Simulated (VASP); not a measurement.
# CSO (R3m) in VASP: further runs

Runs on CSO. Level: PBEsol. Tasks: single point.

Program: VASP 6.6.1. These are calculated values, not measurements. Logs are shortened: lines on timing, memory, paths and dates and some standing lists are left out, and cuts for length are marked.

### 1 The cell of the first run

Symmetry: R3m, No. 160, trigonal system. The conventional cell has a = 5.390 Å, b = 5.390 Å, c = 5.508 Å, α = 90.00°, β = 90.00°, γ = 120.00°. Within 1.6 Å of C (site symmetry 3m) lie 1 O at 1.17 Å and 1 S at 1.56 Å. Within 2.1 Å of S (site symmetry 3m) lie 1 C at 1.56 Å. O (site symmetry 3m) has 1 C at 1.17 Å within 1.6 Å.

### 2 Single point, PBEsol

Input file INCAR:

```
SYSTEM = CSO
PREC     = Accurate       ! precision mode
ENCUT    = 600            ! plane-wave cutoff, eV
EDIFF    = 1E-6           ! SCF threshold, eV
ISMEAR   = 0              ! smearing method
SIGMA    = 0.1            ! smearing width, eV
LREAL    = .FALSE.        ! projectors in reciprocal space
LASPH    = .TRUE.         ! aspherical terms in the spheres
NELM     = 120            ! most SCF steps
ALGO     = Normal         ! electronic algorithm
ISIF     = 2              ! what is computed and relaxed
LWAVE    = .FALSE.        ! write WAVECAR
LCHARG   = .TRUE.         ! write CHGCAR
GGA      = PS             ! functional
LELF     = .TRUE.         ! ELF
LVHAR    = .TRUE.       
NBANDS   = 15             ! bands
GGA_COMPAT= .FALSE.
```

Input file KPOINTS:

```
regular mesh
0
G
  6 6 6
  0 0 0
```

Input file POSCAR:

```
CSO
1.0
    2.6950566309      1.5559916713      1.8361191614
   -2.6950566309      1.5559916713      1.8361191614
    0.0000000000     -3.1119833426      1.8361191615
C S O
1 1 1
Direct
    0.8002342862      0.8002342862      0.8002342862
    0.5178951081      0.5178951081      0.5178951081
    1.0120706057      1.0120706057      1.0120706057
```

Potentials or basis: VASP PAW PBE potentials, release 64 (C, S, O).

Launch:

```bash
$ cat potpaw_PBE.64/C/POTCAR potpaw_PBE.64/S/POTCAR potpaw_PBE.64/O/POTCAR > POTCAR
$ mpirun -np 1 vasp_std > vasp.out
```

OUTCAR:

```text
SYSTEM = CSO
   PREC = Accurate
   ENCUT = 600
   EDIFF = 1E-6
   ISMEAR = 0
   LREAL = .FALSE.
   LASPH = .TRUE.
   NELM = 120
   ISIF = 2
   GGA = PS

 ion  position               nearest neighbor table
   1  0.800  0.800  0.800-   3 1.17   2 1.56
   2  0.518  0.518  0.518-   1 1.56
   3  0.012  0.012  0.012-   1 1.17

  LATTYP: Found a trigonal (rhomboedric) cell.
 ALAT       =     3.6132774457
 COS(alpha) =    -0.1126617693

  Lattice vectors:

 A1 = (   2.6950566309,   1.5559916713,   1.8361191614)
 A2 = (  -2.6950566309,   1.5559916713,   1.8361191614)
 A3 = (   0.0000000000,  -3.1119833426,   1.8361191615)

Analysis of symmetry for initial positions (statically):
=====================================================================
 Subroutine PRICEL returns:
 Original cell was already a primitive cell.

 Routine SETGRP: Setting up the symmetry group for a
 trigonal (rhombohedral) supercell.

 Subroutine GETGRP returns: Found  6 space group operations
 (whereof  6 operations were pure point group operations)
 out of a pool of 12 trial point group operations.

The static configuration has the point symmetry C_3v.

Analysis of symmetry for dynamics (positions and initial velocities):
=====================================================================
 Subroutine PRICEL returns:
 Original cell was already a primitive cell.

 Routine SETGRP: Setting up the symmetry group for a
 trigonal (rhombohedral) supercell.

 Subroutine GETGRP returns: Found  6 space group operations
 (whereof  6 operations were pure point group operations)
 out of a pool of 12 trial point group operations.

The dynamic configuration has the point symmetry C_3v.

 Subroutine INISYM returns: Found  6 space group operations
 (whereof  6 operations are pure point group operations),
 and found     1 'primitive' translations

----------------------------------------------------------------------------------------

                                     Primitive cell

  volume of cell :      46.1984

  direct lattice vectors                    reciprocal lattice vectors
     2.695056631  1.555991671  1.836119161     0.185524858  0.107112827  0.181542321
    -2.695056631  1.555991671  1.836119161    -0.185524858  0.107112827  0.181542321
     0.000000000 -3.111983343  1.836119162     0.000000000 -0.214225654  0.181542321

  length of vectors
     3.613277446  3.613277446  3.613277446     0.280802858  0.280802858  0.280802858

  position of ions in fractional coordinates (direct lattice)
     0.800234286  0.800234286  0.800234286
     0.517895108  0.517895108  0.517895108
     0.012070606  0.012070606  0.012070606

  ion indices of the primitive-cell ions
   primitive index   ion index
                 1           1
                 2           2
                 3           3

----------------------------------------------------------------------------------------

 KPOINTS: regular mesh

Automatic generation of k-mesh.
 Grid dimensions read from file:
 generate k-points for:    6    6    6

 Generating k-lattice:

  Cartesian coordinates                     Fractional coordinates (reciprocal lattice)
     0.030920810  0.017852138  0.030257053     0.166666667 -0.000000000  0.000000000
    -0.030920810  0.017852138  0.030257053    -0.000000000  0.166666667  0.000000000
     0.000000000 -0.035704276  0.030257053     0.000000000  0.000000000  0.166666667

  Length of vectors
     0.046800476  0.046800476  0.046800476

  Shift w.r.t. Gamma in fractional coordinates (k-lattice)
     0.000000000  0.000000000  0.000000000

 Subroutine IBZKPT returns following result:
 ===========================================

 Found     32 irreducible k-points:

 Following reciprocal coordinates:
            Coordinates               Weight
  0.000000  0.000000  0.000000      1.000000
  0.166667  0.000000  0.000000      6.000000
  0.333333  0.000000 -0.000000      6.000000
  0.500000  0.000000 -0.000000      3.000000
  0.166667  0.166667 -0.000000      6.000000
  0.333333  0.166667 -0.000000     12.000000
[... 16 lines left out ...]
  0.500000  0.500000  0.166667      6.000000
 -0.333333  0.500000  0.166667     12.000000
 [... further k-points ...]
   k-points           NKPTS =     32   k-points in BZ     NKDIM =     32   number of bands    NBANDS=     15
   number of dos      NEDOS =    301   number of ions     NIONS =      3
   total plane-waves  NPLWV =  27000
   dimension x,y,z NGX =    30 NGY =   30 NGZ =   30
   dimension x,y,z NGXF=    60 NGYF=   60 NGZF=   60
   ions per type =               1   1   1
   NGX,Y,Z   is equivalent  to a cutoff of  13.80, 13.80, 13.80 a.u.
   NGXF,Y,Z  is equivalent  to a cutoff of  27.61, 27.61, 27.61 a.u.
 SYSTEM =  CSO
   PREC   = accura    normal or accurate (medium, high low for compatibility)
   ISTART =      0    job   : 0-new  1-cont  2-samecut
   ICHARG =      2    charge: 1-file 2-atom 10-const
   ISPIN  =      1    spin polarized calculation?
   LNONCOLLINEAR =      F non collinear calculations
   LSORBIT =      F    spin-orbit coupling
   LASPH  =      T    aspherical Exc in radial PAW
   ENCUT  =  600.0 eV  44.10 Ry    6.64 a.u.   7.22  7.22  7.22*2*pi/ulx,y,z
   NELM   =    120;   NELMIN=  2; NELMDL= -5     # of ELM steps
   EDIFF  = 0.1E-05   stopping-criterion for ELM
   LREAL  =      F    real-space projection
   EDIFFG = 0.1E-04   stopping-criterion for IOM
   NSW    =      0    number of steps for IOM
   IBRION =     -1    ionic relax: 0-MD 1-quasi-New 2-CG
   NFREE  =      0    steps in history (QN), initial steepest desc. (CG)
   ISIF   =      2    stress and relaxation
   ISYM   =      2    0-nonsym 1-usesym 2-fastsym
   POTIM  = 0.5000    time-step for ionic-motion
   TEBEG  =    0.0;   TEEND  =   0.0 temperature during run
   PSTRESS=    0.0 pullay stress
   NELECT =      16.0000    total number of electrons
   NUPDOWN=      -1.0000    fix difference up-down
   EMIN   =  10.00;   EMAX   =-10.00  energy-range for DOS
   EFERMI =   0.00;   METHOD = LEGACY
   ISMEAR =     0;   SIGMA  =   0.10  broadening in eV -4-tet -1-fermi 0-gaus
   EFERMI_NEDOS =   21; number of points for ismear=-14 and -15
   IALGO  =     38    algorithm
   IMIX   =      4    mixing-type and parameters
     AMIX     =   0.40;   BMIX     =  1.00
     AMIX_MAG =   1.60;   BMIX_MAG =  1.00
  volume/ion in A,a.u.               =      15.40       103.92
  Fermi-wavevector in a.u.,A,eV,Ry     =   1.149668  2.172557 17.983313  1.321736
  Thomas-Fermi vector in A             =   2.286336
   LORBIT       =      0    0 simple, 1 ext, 2 COOP (PROOUT), +10 PAW based schemes
   GGA     = PS    functional components
   LHFCALC =     F    Hartree Fock is set to
   AEXX    =    0.0000 exact exchange contribution
   IVDW    =     0    specifies the selected vdW correction
   LEPSILON=     F    determine dielectric tensor
   LRPA    =     F    only Hartree local field effects (RPA)
 non-spin polarized calculation
 Gauss-broadening in eV      SIGMA  =   0.10
  energy-cutoff  :      600.00
  volume of cell :       46.20
 maximum number of plane-waves:      1565
 NGX is ok and might be reduce to    30
   NGX = 15   NGY = 15   NGZ = 15

 number of electron      15.9999996 magnetization

 Free energy of the ion-electron system (eV)
  ---------------------------------------------------
  ext. energy  EPLUGINS =         0.00000000
  ---------------------------------------------------
  free energy    TOTEN  =       -20.37883535 eV

  energy without entropy =      -20.37883535  energy(sigma->0) =      -20.37883535

 E-fermi :   1.3581     XC(G=0):  -9.2569

 val. band max:        0.8474394484   @ k =   0.5000   0.0000  -0.0000
 cond. band min:       4.7313387616   @ k =   0.0000   0.0000   0.0000
 fundamental gap:      3.8838993132
 Fermi energy:         1.3580720571

 k-point     1 :       0.0000    0.0000    0.0000
  band No.  band energies     occupation
      1     -21.0714      2.00000
      2     -13.1451      2.00000
      3      -6.5014      2.00000
      4      -3.5830      2.00000
      5      -3.5830      2.00000
      6      -3.0771      2.00000
      7       0.3509      2.00000
      8       0.3509      2.00000
      9       4.7313      0.00000
     10       4.7313      0.00000
     11       7.0088      0.00000
     12      10.1486      0.00000
     13      13.5318      0.00000
     14      13.5318      0.00000
     15      15.4349      0.00000

 k-point     2 :       0.1667    0.0000    0.0000
  band No.  band energies     occupation
      1     -21.0551      2.00000
      2     -13.1317      2.00000
      3      -6.3782      2.00000
      4      -3.8839      2.00000
      5      -3.5871      2.00000
      6      -3.2387      2.00000
      7       0.0966      2.00000
      8       0.4679      2.00000
      9       4.7658      0.00000
     10       5.1345      0.00000
     11       7.7180      0.00000
     12      10.0853      0.00000
     13      12.7639      0.00000
     14      13.6090      0.00000
     15      14.9452      0.00000

 k-point     3 :       0.3333    0.0000   -0.0000
  band No.  band energies     occupation
      1     -21.0222      2.00000
      2     -13.1053      2.00000
      3      -6.0319      2.00000
      4      -4.5440      2.00000
      5      -3.5941      2.00000
      6      -3.5427      2.00000
      7      -0.3344      2.00000
      8       0.7156      2.00000
      9       4.8289      0.00000
     10       5.9663      0.00000
     11       9.0213      0.00000
     12      10.1435      0.00000
     13      11.6335      0.00000
     14      13.4357      0.00000
     15      14.2050      0.00000

 k-point     4 :       0.5000    0.0000   -0.0000
  band No.  band energies     occupation
      1     -21.0056      2.00000
      2     -13.0924      2.00000
      3      -5.6870      2.00000
      4      -5.0308      2.00000
      5      -3.6849      2.00000
      6      -3.5968      2.00000
      7      -0.5220      2.00000
      8       0.8474      2.00000
      9       4.8562      0.00000
     10       6.3765      0.00000
     11       9.5457      0.00000
     12      10.4974      0.00000
     13      11.1721      0.00000
     14      12.8588      0.00000
     15      13.9075      0.00000
[... 307 lines left out ...]
 k-point    22 :      -0.1667    0.3333    0.1667
  band No.  band energies     occupation
      1     -20.9985      2.00000
      2     -13.0107      2.00000
      3      -6.0616      2.00000
      4      -4.5640      2.00000
      5      -3.9916      2.00000
      6      -3.6686      2.00000
      7      -0.2841      2.00000
      8       0.4866      2.00000
      9       5.2358      0.00000
     10       6.2607      0.00000
     11       8.9187      0.00000
     12      10.0442      0.00000
     13      11.6775      0.00000
     14      12.8427      0.00000
     15      14.0597      0.00000

 k-point    23 :       0.5000    0.5000    0.1667
  band No.  band energies     occupation
      1     -20.9499      2.00000
      2     -12.7785      2.00000
      3      -6.4580      2.00000
      4      -5.1116      2.00000
      5      -4.0598      2.00000
      6      -3.6662      2.00000
      7       0.0469      2.00000
      8       0.1348      2.00000
      9       5.3846      0.00000
     10       6.2225      0.00000
     11       7.7846      0.00000
     12      10.0317      0.00000
     13      13.0407      0.00000
     14      14.3486      0.00000
     15      14.7689      0.00000

 k-point    24 :      -0.3333    0.5000    0.1667
  band No.  band energies     occupation
      1     -20.9614      2.00000
      2     -12.8662      2.00000
      3      -6.0501      2.00000
      4      -4.9009      2.00000
      5      -4.3023      2.00000
      6      -3.8425      2.00000
      7      -0.2403      2.00000
      8       0.2768      2.00000
      9       5.6163      0.00000
     10       6.5395      0.00000
     11       8.2737      0.00000
     12      10.0464      0.00000
     13      12.4030      0.00000
     14      13.0512      0.00000
     15      14.4722      0.00000

 [... further k-points ...]

------------------------ aborting loop because EDIFF is reached ----------------------------------------

  FORCE on cell =-STRESS in cart. coord.  units (eV):
  Direction    XX          YY          ZZ          XY          YZ          ZX
  --------------------------------------------------------------------------------------
  -------------------------------------------------------------------------------------
  Total        1.3778919      1.3778919      1.7811133      0.0000000     -0.0000000      0.0000000
  in kB       47.7857563     47.7857563     61.7696078      0.0000000     -0.0000000      0.0000000
  external PRESSURE =      52.4470401 kB  Pullay stress =       0.0000000 kB

 VOLUME and BASIS-vectors are now :
 -----------------------------------------------------------------------------
  energy-cutoff  :      600.00
  volume of cell :       46.20
      direct lattice vectors                 reciprocal lattice vectors
     2.695056631  1.555991671  1.836119161     0.185524858  0.107112827  0.181542321
    -2.695056631  1.555991671  1.836119161    -0.185524858  0.107112827  0.181542321
     0.000000000 -3.111983343  1.836119162     0.000000000 -0.214225654  0.181542321

 POSITION                                       TOTAL-FORCE (eV/Angst)
 -----------------------------------------------------------------------------------
      0.00000      0.00000      4.40798         0.000000      0.000000     -0.991170
      0.00000      0.00000      2.85275         0.000000      0.000000      0.265803
      0.00000      0.00000      0.06649         0.000000     -0.000000      0.725367
 -----------------------------------------------------------------------------------
    total drift:                                0.000000      0.000000      0.000176

  FREE ENERGIE OF THE ION-ELECTRON SYSTEM (eV)
  ---------------------------------------------------
  free  energy   TOTEN  =       -20.3788353461 eV

  energy  without entropy=      -20.3788353461  energy(sigma->0) =      -20.37883535
```

Wall time 35 s (1 thread of Intel Xeon 8259CL, shared host); peak memory 0.18 GiB.

Results:

```
Free energy            : -20.3788 eV
Pressure               : 5.2 GPa
Largest force          : 0.991 eV/Å
Band gap on the k mesh : 3.88 eV (least direct gap 4.01 eV)
```

Forces on the atoms (eV/Å):
```
C    0.000  0.000 -0.991
S    0.000  0.000  0.266
O    0.000  0.000  0.725
```

Caveat: the cell stands under pressure; this functional lacks dispersion, which holds the molecules together, so the pressure and a relaxed volume are unreliable; the PAW data sets were made with another functional, which shifts forces and pressure a little. A k mesh can miss the band edges.

### 3 Single point, PBEsol

Input file INCAR:

```
SYSTEM = CSO
PREC = Accurate
ENCUT = 600
EDIFF = 1E-6
ISMEAR = 0
SIGMA = 0.01
LREAL = .False.
LASPH = .True.
NELM = 120
ALGO = Normal
ISIF = 2
LWAVE = .False.
LCHARG = .False.
GGA = PS
NBANDS = 15
GGA_COMPAT = .False.
```

Input file KPOINTS:

```
Automatic mesh
0
Gamma
  6 6 6
  0 0 0
```

Input file POSCAR:

```
CSO
1.0
    2.6940258670      1.5553965595      1.8364536807
   -2.6940258670      1.5553965595      1.8364536807
    0.0000000000     -3.1107931190      1.8364536807
C S O
1 1 1
Direct
    0.8002323483      0.8002323483      0.8002323483
    0.5179323222      0.5179323222      0.5179323222
    1.0120353295      1.0120353295      1.0120353295
```

Potentials or basis: VASP PAW PBE potentials, release 64 (C, S, O).

Launch:

```bash
$ cat potpaw_PBE.64/C/POTCAR potpaw_PBE.64/S/POTCAR potpaw_PBE.64/O/POTCAR > POTCAR
$ mpirun -np 1 vasp_std > vasp.out
```

Wall time 36 s (1 thread of Intel Xeon 8259CL, shared host); peak memory 0.18 GiB.

The run converged. Its results:

```
Free energy            : -20.3780 eV
Pressure               : 5.2 GPa
Largest force          : 0.992 eV/Å
Band gap on the k mesh : 3.88 eV (least direct gap 4.00 eV)
```

Forces in eV/Å, atoms in the order of the input:
```
C    0.000  0.000 -0.992
S    0.000  0.000  0.269
O    0.000  0.000  0.723
```

Stress tensor (GPa, compression positive):
```
4.80 0.00 0.00
0.00 4.80 0.00
0.00 0.00 6.14
```

Levels at points of the mesh, in eV from the valence-band top:
```tsv
k point	band 6	band 7	band 8	band 9	band 10	band 11
(0.00, 0.00, 0.00)	-3.93	-0.50	-0.50	3.88	3.88	6.16
(0.50, 0.00, 0.00)	-4.44	-1.37	0.00	4.00	5.53	8.70
(0.50, 0.50, 0.00)	-4.34	-0.44	-0.41	4.02	5.18	6.72
(0.50, 0.50, 0.50)	-5.30	-1.64	-1.64	5.95	5.95	6.91
```

Caveat: the cell stands under pressure; this functional lacks dispersion, which holds the molecules together, so the pressure and a relaxed volume are unreliable; the PAW data sets were made with another functional, which shifts forces and pressure a little.

### 4 Single point, PBEsol

Input file INCAR:

```
PREC = Accurate
ENCUT = 600
EDIFF = 1E-6
ISMEAR = 0
SIGMA = 0.02
LREAL = F
LASPH = T
NELM = 120
ALGO = Normal
ISIF = 2
LWAVE = F
LCHARG = F
GGA = PS
NBANDS = 15
GGA_COMPAT = F
```

Input file KPOINTS:

```
Automatic mesh
0
Gamma
  6 6 6
```

POSCAR is that of step 3.

Launch:

```bash
$ cat potpaw_PBE.64/C/POTCAR potpaw_PBE.64/S/POTCAR potpaw_PBE.64/O/POTCAR > POTCAR
$ mpirun -np 1 vasp_std > vasp.out
```

Wall time 35 s (1 thread of Intel Xeon 8259CL, shared host); peak memory 0.18 GiB.

Results (log left out):

```yaml
Free_energy: -20.3780 eV
Pressure: 5.2 GPa
Largest_force: 0.992 eV/Å
Band_gap_on_the_k_mesh: 3.88 eV (least direct gap 4.00 eV)
```

Forces on the atoms (eV/Å):
```
C    0.000  0.000 -0.992
S    0.000  0.000  0.269
O    0.000  0.000  0.723
```

Stress tensor (GPa, compression positive):
```
4.80 0.00 0.00
0.00 4.80 0.00
0.00 0.00 6.14
```

Levels at points of the mesh, in eV from the valence-band top:
| k point | band 5 | band 6 | band 7 | band 8 | band 9 | band 10 | band 11 | band 12 |
| --- | --- | --- | --- | --- | --- | --- | --- | --- |
| (0.00, 0.00, 0.00) | -4.43 | -3.93 | -0.50 | -0.50 | 3.88 | 3.88 | 6.16 | 9.30 |
| (0.50, 0.00, 0.00) | -4.53 | -4.44 | -1.37 | 0.00 | 4.00 | 5.53 | 8.70 | 9.65 |
| (0.50, 0.50, 0.00) | -4.66 | -4.34 | -0.44 | -0.41 | 4.02 | 5.18 | 6.72 | 9.03 |
| (0.50, 0.50, 0.50) | -5.50 | -5.30 | -1.64 | -1.64 | 5.95 | 5.95 | 6.91 | 10.66 |

Caveat: the cell stands under pressure; this functional lacks dispersion, which holds the molecules together, so the pressure and a relaxed volume are unreliable; the PAW data sets were made with another functional, which shifts forces and pressure a little.

### 5 The runs side by side

| cell | smearing | gap on the mesh (eV) | pressure (GPa) | largest force (eV/Å) |
| --- | --- | --- | --- | --- |
| a = 3.613 Å, angles 96.5°, 3 atoms | gaussian 0.1 eV | 3.88 | 5.2 | 0.99 |
| a = 3.612 Å, angles 96.5°, 3 atoms | gaussian 0.01 eV | 3.88 | 5.2 | 0.99 |
| a = 3.612 Å, angles 96.5°, 3 atoms | gaussian 0.02 eV | 3.88 | 5.2 | 0.99 |

Alike in all rows: task single point; level PBEsol; potentials or basis VASP PAW PBE potentials, release 64 (C, S, O); no spin polarisation; k mesh 6 × 6 × 6; cutoff (eV) 600.

Caveats: the cell stands under pressure; this functional lacks dispersion, which holds the molecules together, so the pressure and a relaxed volume are unreliable; the PAW data sets were made with another functional, which shifts forces and pressure a little.

Absolute energies hang on the potentials; compare differences alone.
